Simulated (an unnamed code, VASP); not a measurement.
## KMgH3 in two plane-wave programs

One calculation is typed for both programs; each brings its own data sets. How far apart do they land? The cell is taken from a series of runs on this material, whose earlier steps may have relaxed, scaled, displaced or heated it; both programs get it as it stands.

Main program and level: unnamed code; plane waves, with VASP 6.6.1 beside it; HSE06.

## 1. The structure

The structure is cubic, space group Pm-3m (No. 221). Conventional cell: a = 3.971 Å, b = 3.971 Å, c = 3.971 Å, α = 90.00°, β = 90.00°, γ = 90.00°. K has 12 H at 2.81 Å nearest. Nearest to Mg lie 6 H at 1.99 Å. H has 2 Mg at 1.99 Å and 8 H at 2.81 Å and 4 K at 2.81 Å nearest. Farther neighbours are not listed.

## 2. The unnamed code: single point, HSE06

The unnamed code runs on its default PAW (the set named soft_2) files.

With cell and atoms fixed, the geometry can't cause a difference; cores, projectors, grids and the points listed under the comparison can.

input.yaml

```yaml
crystal:
  lattice:
    - [3.9706014397, 0.0, 0.0]
    - [0.0, 3.9706014397, 0.0]
    - [0.0, 0.0, 3.9706014397]
  atoms:
    - { symbol: K, position: [0.0, 0.0, 0.0] }
    - { symbol: Mg, position: [0.5, 0.5, 0.5] }
    - { symbol: H, position: [0.0, 0.5, 0.5] }
    - { symbol: H, position: [0.5, 0.0, 0.5] }
    - { symbol: H, position: [0.5, 0.5, 0.0] }
kpoints:
  mp_grid: { grid: [4, 4, 4] }
hamiltonian:
  xc: hse06
scf:
  occupations: { method: fixed }
  n_extra_bands: 5
  lower_state_search: "off"
  convergence: { dr2_threshold: 1.0e-09 }
output:
  eigenvalues: true
basis:
  ecutwfc: 650
```

Started as:

```
$ dft run input.yaml --threads 8 --pin off --max-ram 18432MiB --backend cpu --events-out ev --progress --plain --runs-dir out
```

Numbers of over 12 decimals in the logs are rounded to 6 here.

Log:

```text
scf.n_extra_bands = 5 over 11 filled bands (N_el = 22.0): the run solves 16 bands
Engine: dft, aarch64-unknown-linux-gnu
Pseudopotentials: kind: paw
Pseudopotential: K, paw, valence charge 9, recommended cutoff 420 eV (normal), K.paw
Pseudopotential: Mg, paw, valence charge 10, recommended cutoff 420 eV (normal), Mg.paw
Pseudopotential: H, paw, valence charge 1, recommended cutoff 420 eV (normal), H.paw
Functional definition: HSE06
  parameter a = 0.25
  parameter omega = 0.11/bohr
  exchange = pbe_x - a*pbe_x_sr(omega) + a*exact_x_sr(omega)
  correlation = pbe_c
davidson cushion auto → on  (no smearing: the cushion is to keep the highest requested band from converging to the state above it; pin scf.eigensolver.cushion to override)
Crystal: 5 atoms, lattice volume = 62.599 Å³
Basis set: ecut = 650 eV, 2373 PW (Γ)
Bands: 16, of which v1, the nominal top of the filled ones, is band 11 counted from 1 (10 counted from 0)
Symmetry: 48 space group operations
Space group: Pm-3m (ITA 221), of the structure as read, at distance tolerance 4.0e-5 Å
k-points: 10 of 64
Non-local potential: K, projectors of the file, l = 0: 3, l = 1: 2, l = 2: 2
Non-local potential: Mg, projectors of the file, l = 0: 3, l = 1: 2, l = 2: 1
Non-local potential: H, projectors of the file, l = 0: 2, l = 1: 1
PAW form: soft (Blöchl's): semilocal exchange-correlation on the pseudo side does not see the compensation charge
PAW frozen core: K, regenerated for the run's functional, and the local potential with it (the file was generated under x = pbe(κ = 0.804, μ = 0.219515), c = pbe(β = 0.066725))
PAW frozen core: Mg, regenerated for the run's functional, and the local potential with it (the file was generated under x = pbe(κ = 0.804, μ = 0.219515), c = pbe(β = 0.066725))
PAW one-centre angular grid: K, 110 points (default); XC on 64 Gauss nodes
PAW one-centre angular grid: Mg, 110 points (default); XC on 96 Gauss nodes
PAW one-centre angular grid: H, 110 points (default); XC on 64 Gauss nodes
Initial density: superposition of atomic densities (neutral atoms: chi_scale 0, normalization atom), corrected by the library's trained network
Initial wavefunctions: pseudopotential atomic-orbital guess
Functional: x = pbe(κ = 0.804, μ = 0.219515), c = pbe(β = 0.066725), warm-up for x = pbe(κ = 0.804, μ = 0.219515) + 0.25 (exact − pbe) at short range (hse, ω = 0.207870 Å⁻¹), c = pbe(β = 0.066725); HSE06 as pw.x's `hse` composes it (authors' and Libxc's form: `xc: wpbeh`)
SCF iter   1: F=—  HF=-3510.496308 eV  |F-HF|=—  |Δ(HF+E_count)|=         —  Δρ=5.98e-4  dr2=6.88e-5  ethr=1.77e-3  ⟨swp⟩=2.0  Hψ=1242  notcnv=0
preconditioner: auto → none  [insulator: Δε(μ)=2.586 eV  Ē_g=13.828 eV  n_scr=18 (ndim 8)  ℏωp=16.3 eV  f_vac=0.000]
SCF iter   2: F=-3510.496453 eV  HF=-3510.496414 eV  |F-HF|=3.90e-5  |Δ(HF+E_count)|=   1.06e-4  Δρ=2.80e-4  dr2=1.11e-5  ethr=3.13e-7  ⟨swp⟩=5.3  Hψ=545  notcnv=0  defer=1
SCF 1 stopped early in 2 iterations: F = -3510.496453 eV  dr2 = 1.11e-5
  greatest PAW one-centre occupation: 1.000 electrons in one spin orbital (limit 2), on the Mg atom at site 1 (counted from 0), in its partial waves of l = 0
Initial density: handed on by an earlier stage of this run
Initial wavefunctions: those handed on with the density
Functional: x = pbe(κ = 0.804, μ = 0.219515) + 0.25 (exact − pbe) at short range (hse, ω = 0.207870 Å⁻¹), c = pbe(β = 0.066725); HSE06 as pw.x's `hse` composes it (authors' and Libxc's form: `xc: wpbeh`)
Exchange kernel: α = 0.2500, screened, ω = 0.2079 Å⁻¹, Wigner–Seitz truncation, v(0) = 1034.1285 eV·Å³, q-mesh 4×4×4, nearest image of the exchange supercell L = 15.88 Å, pair-density grid 24×24×24, without the augmentation charges, whose exchange is taken in its separable form by FFT convolution over the k-point mesh (sized by the pseudopotential files, 36×36×36 at the most), smooth part of the exact exchange by density-matrix convolution
Frozen-core exchange: fock
SCF iter   1: F=—  HF=-3511.905924 eV  |F-HF|=—  |Δ(HF+E_count)|=         —  Δρ=3.12e-3  dr2=2.64e-3  ethr=5.05e-7  ⟨swp⟩=8.4  Hψ=925  notcnv=0
preconditioner: auto → none  [insulator: Δε(μ)=3.585 eV  Ē_g=15.637 eV  n_scr=18 (ndim 8)  ℏωp=16.3 eV  f_vac=0.000]
SCF iter   2: F=—  HF=-3511.904521 eV  |F-HF|=—  |Δ(HF+E_count)|=   1.40e-3  Δρ=1.18e-3  dr2=5.79e-4  ethr=5.05e-7  ⟨swp⟩=4.1  Hψ=567  notcnv=0
SCF iter   3: F=—  HF=-3511.904475 eV  |F-HF|=—  |Δ(HF+E_count)|=   4.54e-5  Δρ=2.33e-4  dr2=2.67e-4  ethr=5.05e-7  ⟨swp⟩=3.0  Hψ=452  notcnv=0
SCF iter   4: F=—  HF=-3511.907305 eV  |F-HF|=—  |Δ(HF+E_count)|=   2.83e-3  Δρ=2.99e-4  dr2=4.51e-5  ethr=5.32e-8  ⟨swp⟩=5.8  Hψ=687  notcnv=0  defer=1
iter 5 solved again at ethr=3.97e-10 eV; its pass at ethr=5.32e-8 eV (dr2=8.74e-8 eV) is discarded
SCF iter   5: F=—  HF=-3511.907287 eV  |F-HF|=—  |Δ(HF+E_count)|=   1.86e-5  Δρ=2.76e-5  dr2=3.43e-6  ethr=3.97e-10  ⟨swp⟩=3.9  Hψ=900  notcnv=0
SCF iter   6: F=-3511.907315 eV  HF=-3511.907316 eV  |F-HF|=7.59e-7  |Δ(HF+E_count)|=   2.93e-5  Δρ=4.79e-5  dr2=1.37e-6  ethr=3.97e-10  ⟨swp⟩=6.6  Hψ=715  notcnv=0  defer=2
SCF 2 stopped early in 6 iterations: F = -3511.907315 eV  dr2 = 1.37e-6
hybrid outer 1: dexx = +3.071e-3 eV, tail = 3.63e-5 eV
Exchange kernel: α = 0.2500, screened, ω = 0.2079 Å⁻¹, Wigner–Seitz truncation, v(0) = 1034.1285 eV·Å³, q-mesh 4×4×4, nearest image of the exchange supercell L = 15.88 Å, pair-density grid 24×24×24, without the augmentation charges, whose exchange is taken in its separable form by FFT convolution over the k-point mesh (sized by the pseudopotential files, 36×36×36 at the most), smooth part of the exact exchange by density-matrix convolution
Frozen-core exchange: fock
SCF iter   1: F=—  HF=-3511.907263 eV  |F-HF|=—  |Δ(HF+E_count)|=         —  Δρ=4.63e-5  dr2=6.40e-7  ethr=8.25e-7  ⟨swp⟩=2.6  Hψ=366  notcnv=0
preconditioner: auto → none  [insulator: Δε(μ)=3.626 eV  Ē_g=15.656 eV  n_scr=18 (ndim 8)  ℏωp=16.3 eV  f_vac=0.000]
iter 2 solved again at ethr=2.06e-10 eV; its pass at ethr=2.76e-9 eV (dr2=4.54e-8 eV) is discarded
SCF iter   2: F=—  HF=-3511.907263 eV  |F-HF|=—  |Δ(HF+E_count)|=   2.66e-7  Δρ=1.79e-5  dr2=6.63e-8  ethr=2.06e-10  ⟨swp⟩=2.2  Hψ=886  notcnv=0
SCF iter   3: F=—  HF=-3511.907263 eV  |F-HF|=—  |Δ(HF+E_count)|=   1.08e-7  Δρ=6.12e-6  dr2=9.21e-9  ethr=2.06e-10  ⟨swp⟩=3.9  Hψ=458  notcnv=0  defer=1
SCF iter   4: F=-3511.907263 eV  HF=-3511.907263 eV  |F-HF|=2.06e-10  |Δ(HF+E_count)|=   1.55e-9  Δρ=1.39e-6  dr2=3.75e-10  ethr=3.17e-11  ⟨swp⟩=3.3  Hψ=460  notcnv=0  defer=1
SCF 3 converged in 4 iterations: F = -3511.907263 eV  dr2 = 3.75e-10
hybrid outer 2: dexx = +1.247e-7 eV, tail = 1.32e-8 eV, Δε = 1.72e-3 eV (about 7.53e-5 eV left of the loop's levels)
hybrid SCF converged: 2 outer / 10 inner (+2 warm-up), last move |dexx| = 1.25e-7 eV, tail = 1.32e-8 eV
Stability not checked: this state was not tested for a lower state beside it, because the functional holds exact exchange (a hybrid, or Hartree-Fock), whose exchange loop this test does not read (fock_operator; see scf.lower_state_search)
Free energy (F): -3511.907263 eV
Frozen-core exchange: fock
Harris-Foulkes:  -3511.907263 eV  (|F-HF|=2.06e-10)
Internal energy: -3511.907263 eV  (E = F + TS)
E sigma→0 (E₀):  -3511.907263 eV
Fermi energy:    2.638673 eV
--- Per-component energies (eV) ---
  E_band       = -520.516497
  E_kinetic    = 372.637743
  E_local      = -2236.561718  (includes V_loc(G=0)·N_el)
  E_nonlocal   = 111.369704
  E_hartree    = 792.169907
  E_xc         = -154.846666
  E_vxc        = -190.571941  (∫ρ·V_xc dr)
  E_exx        = -80.842297  (= α·E_x^exact, valence–valence)
  E_paw        = -1033.452299  (= ΣΔE_a)
  E_vpaw       = -0.045788  (= ΣTr[D̂ρ^β])
  E_aug_tail   = -0.000022  (compensation charges beyond the density's cutoff)
  E_ewald      = -1282.205607
  E_core_change = -0.176009  (= ΣΔE_core)
  E_smearing   = -0.000000  (= −TS)
  E_closure    = 0.000000  (closes the sum)
  Σ components = -3511.907263   (vs F -3511.907263, Δ=-4.55e-13)
--- Band table (eV; the first three rows and the last of 10) ---
  k-point 0: bands = [... 7 lower, -10.6632, -3.4759, 2.1430, 2.1430, 9.7791, 9.7791, 9.7791, 12.3660, ... 1 higher]
  k-point 1: bands = [... 7 lower, -10.6517, -2.8143, 1.1667, 2.3745, 9.5661, 9.5661, 10.2901, 10.9213, ... 1 higher]
  k-point 2: bands = [... 7 lower, -10.6401, -1.5687, -0.3875, 2.6387, 9.3342, 9.3342, 9.8468, 11.7158, ... 1 higher]
  k-point 9: bands = [... 7 lower, -10.8177, 0.3156, 0.3156, 0.3156, 6.2635, 9.5897, 9.5897, 9.5897, ... 1 higher]
```

Run time: 4.4 s. Hardware: 8 threads of Arm Neoverse V1, shared host; peak memory 1.6 GiB.

The column dr2 measures how far the density is from self-consistency, as an energy; F and HF (Harris–Foulkes) agree once it is small.

## 3. VASP: single point, HSE06

The same cell, functional and mesh now go to VASP, with its own data sets.

Lines of VASP's logs that name or quote its potential files are left out.

The run reads the wave functions of an earlier VASP run, which isn't shown here.

INCAR

```
SYSTEM = KMgH3
PREC = Accurate
ENCUT = 400
EDIFF = 1E-06
NELM = 100
ISMEAR = 0
SIGMA = 0.01
LREAL = .FALSE.
ALGO = Normal
LHFCALC = .TRUE.
AEXX = 0.25
GGA = PE
HFSCREEN = 0.208
LASPH = .TRUE.
NBANDS = 13
PRECFOCK = Fast
LORBIT = 11
LWAVE = .FALSE.
LCHARG = .FALSE.
KPAR = 8
ISIF = 2
```

POSCAR

```
KMgH3
1.0
    3.9706014397      0.0000000000      0.0000000000
    0.0000000000      3.9706014397      0.0000000000
    0.0000000000      0.0000000000      3.9706014397
K Mg H
1 1 3
Direct
    0.0000000000      0.0000000000      0.0000000000
    0.5000000000      0.5000000000      0.5000000000
    0.0000000000      0.5000000000      0.5000000000
    0.5000000000      0.0000000000      0.5000000000
    0.5000000000      0.5000000000      0.0000000000
```

KPOINTS

```
Automatic mesh
0
Gamma
4 4 4
0 0 0
```

Potentials, in the order of the species: K_sv, Mg and H (PBE family, release 64).

Started as:

```
$ mpirun -np 8 vasp_std
```

Log:

```text
[banner, memory and clock lines left out]
running    8 mpi-ranks, on    1 nodes
 distrk:  each k-point on    1 cores,    8 groups
 distr:  one band on    1 cores,    1 groups

 POSCAR found type information on POSCAR K MgH
 POSCAR found :  3 types and       5 ions
|                                                                             |
|           W    W    AA    RRRRR   N    N  II  N    N   GGGG   !!!           |
|           W    W   A  A   R    R  NN   N  II  NN   N  G    G  !!!           |
|           W    W  A    A  R    R  N N  N  II  N N  N  G       !!!           |
|           W WW W  AAAAAA  RRRRR   N  N N  II  N  N N  G  GGG   !            |
|           WW  WW  A    A  R   R   N   NN  II  N   NN  G    G                |
|           W    W  A    A  R    R  N    N  II  N    N   GGGG   !!!           |
|                                                                             |
|     For optimal performance we recommend to set                             |
|       NCORE = 2 up to number-of-cores-per-socket                            |
|     NCORE specifies how many cores store one orbital (NPAR=cpu/NCORE).      |
|     This setting can greatly improve the performance of VASP for DFT.       |
|     The default, NCORE=1 might be grossly inefficient on modern             |
|     multi-core architectures or massively parallel machines. Do your        |
|     Unfortunately you need to use the default for GW and RPA                |
|     calculations (for HF NCORE is supported but not extensively tested      |
|     yet).                                                                   |
|                                                                             |

 LDA part: xc-table for (Slater+PW92), standard interpolation
 found WAVECAR, reading the header
 POSCAR, INCAR and KPOINTS ok, starting setup
 FFT: planning ... GRIDC
 FFT: planning ... GRID_SOFT
 FFT: planning ... GRID
 reading WAVECAR
 the WAVECAR file was read successfully
 initial charge from wavefunction
 entering main loop
       N       E                     dE             d eps       ncg     rms          rms(c)
DAV:   1    -0.158234540233E+02   -0.15823E+02   -0.25703E-01   273   0.407E+00    0.116E+00
DAV:   2    -0.158263724084E+02   -0.29184E-02   -0.10901E-02   310   0.665E-01    0.694E-01
DAV:   3    -0.158262599959E+02    0.11241E-03   -0.37548E-04   318   0.167E-01    0.394E-01
DAV:   4    -0.158262229111E+02    0.37085E-04   -0.10518E-04   366   0.772E-02    0.223E-01
DAV:   5    -0.158262219280E+02    0.98303E-06   -0.30130E-05   351   0.370E-02    0.129E-01
DAV:   6    -0.158262240052E+02   -0.20771E-05   -0.76200E-06   365   0.167E-02    0.765E-02
DAV:   7    -0.158262253186E+02   -0.13134E-05   -0.16502E-06   320   0.811E-03    0.461E-02
DAV:   8    -0.158262258040E+02   -0.48543E-06   -0.39759E-07   200   0.451E-03
   1 F= -.15826226E+02 E0= -.15826226E+02  d E =-.661117E-14
```

Parts of OUTCAR (step 3):

```text
ion  position               nearest neighbor table
   1  0.000  0.000  0.000-   2 3.44   2 3.44   2 3.44   2 3.44   2 3.44   2 3.44   2 3.44   2 3.44

  LATTYP: Found a simple cubic cell.
 ALAT       =     3.9706014397

 Subroutine GETGRP returns: Found 48 space group operations
 (whereof 48 operations were pure point group operations)

The static configuration has the point symmetry O_h .

 Found     10 irreducible k-points:

   k-points           NKPTS =     10   k-points in BZ     NKDIM =     64   number of bands    NBANDS=     13

   dimension x,y,z NGX =    28 NGY =   28 NGZ =   28
   dimension x,y,z NGXF=    56 NGYF=   56 NGZF=   56

   ENCUT  =  400.0 eV  29.40 Ry    5.42 a.u.   6.48  6.48  6.48*2*pi/ulx,y,z

   NELECT =      14.0000    total number of electrons

 k-points in reciprocal lattice and weights: Automatic mesh
   0.00000000  0.00000000  0.00000000       0.016
   0.25000000  0.00000000  0.00000000       0.094
   0.50000000  0.00000000  0.00000000       0.047
   0.25000000  0.25000000  0.00000000       0.188
   0.50000000  0.25000000  0.00000000       0.188
   0.50000000  0.50000000  0.00000000       0.047
   0.25000000  0.25000000  0.25000000       0.125
   0.50000000  0.25000000  0.25000000       0.188
   0.50000000  0.50000000  0.25000000       0.094
   0.50000000  0.50000000  0.50000000       0.016

  exchange ACFDT corr.  =         0.00000000  see jH, gK, PRB 81, 115126

 average (electrostatic) potential at core
       1 -31.4321       2 -35.8438       3 -29.9636       4 -29.9636       5 -29.9636

 E-fermi :  -0.7299

 k-point     1 :       0.0000    0.0000    0.0000
  band No.  band energies     occupation
    ...
      3     -14.1114      2.00000
      4     -14.1114      2.00000
      5      -6.9106      2.00000
      6      -1.2747      2.00000
      7      -1.2747      2.00000
      8       6.3401      0.00000
      9       6.3401      0.00000
     10       6.3401      0.00000
     11       8.9447      0.00000
     12       8.9447      0.00000
    ...

 k-point     2 :       0.2500    0.0000    0.0000
  band No.  band energies     occupation
    ...
      3     -14.0999      2.00000
      4     -14.0999      2.00000
      5      -6.2509      2.00000
      6      -2.2587      2.00000
      7      -1.0430      2.00000
      8       6.1280      0.00000
      9       6.1280      0.00000
     10       6.8554      0.00000
     11       7.4980      0.00000
     12       9.5455      0.00000
    ...

 k-point     3 :       0.5000    0.0000    0.0000
  band No.  band energies     occupation
    ...
      3     -14.0883      2.00000
      4     -14.0883      2.00000
      5      -5.0061      2.00000
      6      -3.8195      2.00000
      7      -0.7793      2.00000
      8       5.8972      0.00000
      9       5.8972      0.00000
     10       6.4230      0.00000
     11       8.2987      0.00000
     12       9.7079      0.00000
    ...

  Total        0.2265961      0.2265961      0.2265961      0.0000000      0.0000000     -0.0000000
  in kB        5.7995479      5.7995479      5.7995479      0.0000000      0.0000000     -0.0000000
  external PRESSURE =       5.7995479 kB  Pullay stress =       0.0000000 kB

  energy-cutoff  :      400.00
  volume of cell :       62.60
      direct lattice vectors                 reciprocal lattice vectors
     3.970601440  0.000000000  0.000000000     0.251851014  0.000000000  0.000000000
     0.000000000  3.970601440  0.000000000     0.000000000  0.251851014  0.000000000
     0.000000000  0.000000000  3.970601440     0.000000000  0.000000000  0.251851014

 POSITION                                       TOTAL-FORCE (eV/Angst)
 -----------------------------------------------------------------------------------
      0.00000      0.00000      0.00000         0.000000      0.000000      0.000000
      1.98530      1.98530      1.98530         0.000000      0.000000      0.000000
      0.00000      1.98530      1.98530         0.000000      0.000000      0.000000
      1.98530      0.00000      1.98530         0.000000      0.000000      0.000000
      1.98530      1.98530      0.00000         0.000000      0.000000      0.000000
 -----------------------------------------------------------------------------------
    total drift:                               -0.000000     -0.000000     -0.000000

  FREE ENERGIE OF THE ION-ELECTRON SYSTEM (eV)
  ---------------------------------------------------
  free  energy   TOTEN  =       -15.8262258040 eV

  energy  without entropy=      -15.8262258040  energy(sigma->0) =      -15.82622580

 total charge
# of ion       s       p       d       tot
------------------------------------------
    1        1.961   5.627   0.037   7.625
    2        0.154   0.152   0.036   0.342
    3        0.553   0.001   0.000   0.554
    4        0.553   0.001   0.000   0.554
    5        0.553   0.001   0.000   0.554
--------------------------------------------------
tot          3.774   5.782   0.073   9.630

[... 3 further parts left out ...]
```

The run ends at a pressure of 0.58 GPa.

## 4. Comparison

Known differences besides the potentials themselves: exact exchange at q = 0 is treated differently, which shows on coarse meshes; VASP keeps PBE cores, the unnamed code makes them for the functional; fixed occupations in the unnamed code, narrow Gaussian smearing in VASP; the data sets hold 22 valence electrons in the unnamed code (on its default PAW (the set named soft_2) files) and 14 in VASP; the cutoff is 650 eV in the unnamed code and 400 eV in VASP; VASP takes a coarser grid for exact exchange (PRECFOCK = Fast). Total energies have different zeros and are not compared.

Compared:

```
              quantity  unnamed  VASP  difference
gap on the k mesh (eV)   3.625  3.577      +0.048
```

A gap on the mesh is an upper bound, since the band edges may lie between its points.

## 5. Outcome

```json
{
  "difference in gap on the k mesh (single point, HSE06)": "0.048 eV"
}
```

**Reading.** The difference in gap on the k mesh is 0.048 eV (single point, HSE06), within the 0.08 eV picked in this series as the mark of a large difference. The data sets hold unlike numbers of valence electrons (22 in the unnamed code and 14 in VASP), so part of the differences may come from the potentials. Such differences can come from data sets, numerical settings and the points named under the comparisons, not from the functional's error against experiment.

[Lines on the potential files, build, host, timing and source positions are cut from VASP's logs without a mark.]

[Logs are printed without paths, hosts, clocks, repeated set-up lines and the standing remarks that a program may print on its own settings, such as how far it seeks lower states.]

[Hosts, paths, dates, database ids (printed as entryN), source tags and the programs' standing remarks are cut or masked in the printed files.]

[VASP runs that did not converge can be left out without a line of their own.]
